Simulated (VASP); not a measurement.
# Pt3Pb (Pm-3m) in VASP: a series of runs, part 2 of 2

VASP 6.6.1. Earlier steps stand in the parts before.

### 3 Single point, r2SCAN

This run uses another cell than the first one, of 17.14 Å³/atom, 1.026 times its volume.

File POSCAR:

```
Pt3Pb
1.0
    4.0928627924      0.0000000000      0.0000000000
    0.0000000000      4.0928627924      0.0000000000
    0.0000000000      0.0000000000      4.0928627924
Pt Pb
3 1
Direct
    0.0000000000      0.5000000000      0.5000000000
    0.5000000000      0.0000000000      0.5000000000
    0.5000000000      0.5000000000      0.0000000000
    0.0000000000      0.0000000000      0.0000000000
```

File INCAR.step1:

```
  PREC = Accurate
  ENCUT = 520
  ISMEAR = -1
  SIGMA = 0.1
  LREAL = F
  LASPH = T
  NELM = 100
  NBANDS = 30
  GGA = PE
  ALGO = Normal
  EDIFF = 1E-4
  LWAVE = T
  LCHARG = F
```

File INCAR.step2:

```
  PREC = Accurate
  ENCUT = 520
  EDIFF = 1E-7
  ISMEAR = -1
  SIGMA = 0.1
  LREAL = F
  LASPH = T
  NELM = 100
  ALGO = Normal
  ISIF = 2
  LWAVE = F
  LCHARG = F
  METAGGA = R2SCAN
  LMIXTAU = T
  NBANDS = 30
  ISTART = 1
```

File KPOINTS:

```
regular mesh
0
Gamma
  4 4 4
```

Potentials or basis: VASP PAW PBE potentials, release 64 (Pt, Pb_d).

Command:

```sh
> cat potpaw_PBE.64/Pt/POTCAR potpaw_PBE.64/Pb_d/POTCAR > POTCAR
> cp INCAR.step1 INCAR
> mpirun -np 1 vasp_std > vasp.out
> cp INCAR.step2 INCAR
> mpirun -np 1 vasp_std > vasp.out
```

It took 42 s on 1 thread of Intel Xeon 6975P-C (Granite Rapids), shared host; peak memory 0.17 GiB.

It converged, with:

| Property | Result |
| --- | --- |
| Free energy | -211.2906 eV |
| Pressure | 0.6 GPa |
| Band gap on the k mesh | none (metal or under the smearing width) |

Levels at points of the mesh, in eV from the Fermi level:
| k point | band 20 | band 21 | band 22 | band 23 | band 24 | band 25 |
| --- | --- | --- | --- | --- | --- | --- |
| (0.00, 0.00, 0.00) | -0.98 | -0.60 | -0.02 | -0.02 | -0.02 | 1.45 |
| (0.50, 0.00, 0.00) | -2.42 | -1.29 | -0.02 | 1.10 | 4.16 | 4.16 |
| (0.50, 0.50, 0.00) | -2.18 | -1.92 | -1.66 | 0.77 | 0.77 | 5.01 |
| (0.50, 0.50, 0.50) | -2.07 | -0.57 | -0.47 | -0.47 | -0.47 | -0.19 |

Caveat: the k mesh is coarse (spacing up to 0.38 Å⁻¹), so the values aren't converged; the PAW data sets were made with another functional, which shifts forces and pressure a little. Spin-orbit coupling is left out, which matters for the levels of Pb, Pt.

### 4 Single point, r2SCAN

This run uses another cell than the first one, of 17.42 Å³/atom, 1.043 times its volume.

File POSCAR:

```
Pt3Pb
1.0
    4.1147668829      0.0000000000      0.0000000000
    0.0000000000      4.1147668829      0.0000000000
    0.0000000000      0.0000000000      4.1147668829
Pt Pb
3 1
Direct
    0.0000000000      0.5000000000      0.5000000000
    0.5000000000      0.0000000000      0.5000000000
    0.5000000000      0.5000000000      0.0000000000
    0.0000000000      0.0000000000      0.0000000000
```

File INCAR.step1:

```
PREC = Accurate
ENCUT = 520
ISMEAR = -1
SIGMA = 0.1
LREAL = False
LASPH = True
NELM = 80
NBANDS = 30
GGA = PE
ALGO = Normal
EDIFF = 1E-4
LWAVE = True
LCHARG = False
```

File INCAR.step2:

```
PREC = Accurate
ENCUT = 520
EDIFF = 1E-6
ISMEAR = -1
SIGMA = 0.1
LREAL = False
LASPH = True
NELM = 80
ALGO = Normal
ISIF = 2
LWAVE = False
LCHARG = False
METAGGA = R2SCAN
LMIXTAU = True
NBANDS = 30
ISTART = 1
```

KPOINTS is that of step 3.

Potentials or basis: VASP PAW PBE potentials, release 64 (Pt, Pb_d).

Command:

```sh
> cat potpaw_PBE.64/Pt/POTCAR potpaw_PBE.64/Pb_d/POTCAR > POTCAR
> cp INCAR.step1 INCAR
> mpirun -np 1 vasp_std > vasp.out
> cp INCAR.step2 INCAR
> mpirun -np 1 vasp_std > vasp.out
```

OUTCAR:

```text
PREC = Accurate
   ENCUT = 520
   EDIFF = 1E-6
   ISMEAR = -1
   LREAL = False
   LASPH = True
   NELM = 80
   ISIF = 2
   METAGGA = R2SCAN
   ISTART = 1

 ion  position               nearest neighbor table
   1  0.000  0.500  0.500-   2 2.91   3 2.91   4 2.91   3 2.91   4 2.91   2 2.91   4 2.91   4 2.91
                             2 2.91   3 2.91   3 2.91   2 2.91
   2  0.500  0.000  0.500-   1 2.91   3 2.91   4 2.91   3 2.91   4 2.91   1 2.91   3 2.91   3 2.91
                             1 2.91   4 2.91   4 2.91   1 2.91
   3  0.500  0.500  0.000-   1 2.91   2 2.91   4 2.91   1 2.91   2 2.91   2 2.91   4 2.91   2 2.91
                             1 2.91   4 2.91   1 2.91   4 2.91
   4  0.000  0.000  0.000-   1 2.91   2 2.91   3 2.91   1 2.91   2 2.91   1 2.91   3 2.91   1 2.91
                             2 2.91   3 2.91   2 2.91   3 2.91

  LATTYP: Found a simple cubic cell.
 ALAT       =     4.1147668829

  Lattice vectors:

 A1 = (   4.1147668829,   0.0000000000,   0.0000000000)
 A2 = (   0.0000000000,   4.1147668829,   0.0000000000)
 A3 = (   0.0000000000,   0.0000000000,   4.1147668829)

Analysis of symmetry for initial positions (statically):
=====================================================================
[... 165 lines left out ...]
 cond. band min:      10.8190280722   @ k =   0.5000   0.5000   0.2500
 fundamental gap:      0.2978655932
 Fermi energy:        10.5419561162

 k-point     1 :       0.0000    0.0000    0.0000
  band No.  band energies     occupation
      1      -7.4429      2.00000
      2      -7.4429      2.00000
      3      -7.4001      2.00000
      4      -7.4001      2.00000
      5      -7.4001      2.00000
      6      -1.9061      2.00000
[... 319 lines left out ...]
     29      23.4582      0.00000
     30      23.4582      0.00000

------------------------ aborting loop because EDIFF is reached ----------------------------------------

  FORCE on cell =-STRESS in cart. coord.  units (eV):
  Direction    XX          YY          ZZ          XY          YZ          ZX
  --------------------------------------------------------------------------------------
  -------------------------------------------------------------------------------------
  Total       -1.0526983     -1.0526983     -1.0526983      0.0000000      0.0000000     -0.0000000
  in kB      -24.2091076    -24.2091076    -24.2091076      0.0000000      0.0000000     -0.0000000
  external PRESSURE =     -24.2091076 kB  Pullay stress =       0.0000000 kB

 VOLUME and BASIS-vectors are now :
 -----------------------------------------------------------------------------
  energy-cutoff  :      520.00
  volume of cell :       69.67
      direct lattice vectors                 reciprocal lattice vectors
     4.114766883  0.000000000  0.000000000     0.243027133  0.000000000  0.000000000
     0.000000000  4.114766883  0.000000000     0.000000000  0.243027133  0.000000000
     0.000000000  0.000000000  4.114766883     0.000000000  0.000000000  0.243027133

 POSITION                                       TOTAL-FORCE (eV/Angst)
 -----------------------------------------------------------------------------------
      0.00000      2.05738      2.05738         0.000000      0.000000      0.000000
      2.05738      0.00000      2.05738         0.000000      0.000000      0.000000
      2.05738      2.05738      0.00000         0.000000      0.000000      0.000000
      0.00000      0.00000      0.00000         0.000000      0.000000      0.000000
 -----------------------------------------------------------------------------------
    total drift:                                0.000000     -0.000000     -0.000000

  FREE ENERGIE OF THE ION-ELECTRON SYSTEM (eV)
  ---------------------------------------------------
  free  energy   TOTEN  =      -211.2845999909 eV

  energy  without entropy=     -211.2436437442  energy(sigma->0) =     -211.26412187
```

Wall time 31 s (1 thread of Intel Xeon 6975P-C (Granite Rapids), shared host); peak memory 0.19 GiB.

Results:

```yaml
Free_energy: -211.2846 eV
Pressure: -2.4 GPa
Band_gap_on_the_k_mesh: none (metal or under the smearing width)
```

Caveat: the k mesh is coarse (spacing up to 0.38 Å⁻¹), so the values aren't converged; the PAW data sets were made with another functional, which shifts forces and pressure a little.

### 5 Overview

```csv
cell,gap on the mesh (eV),pressure (GPa)
"Pm-3m, 16.71 Å³/atom",none,6.1
"Pm-3m, 17.14 Å³/atom",none,0.6
"Pm-3m, 17.42 Å³/atom",none,-2.4
```

Alike in all rows: task single point; level r2SCAN; potentials or basis VASP PAW PBE potentials, release 64 (Pt, Pb_d); no spin polarisation; k mesh 4 × 4 × 4; cutoff (eV) 520; smearing fermi-dirac 0.1 eV; the mesh is coarse, so values aren't converged.

Caveats: all runs use coarse meshes; the PAW data sets were made with another functional, which shifts forces and pressure a little.

Absolute energies hang on the potentials; compare differences alone.
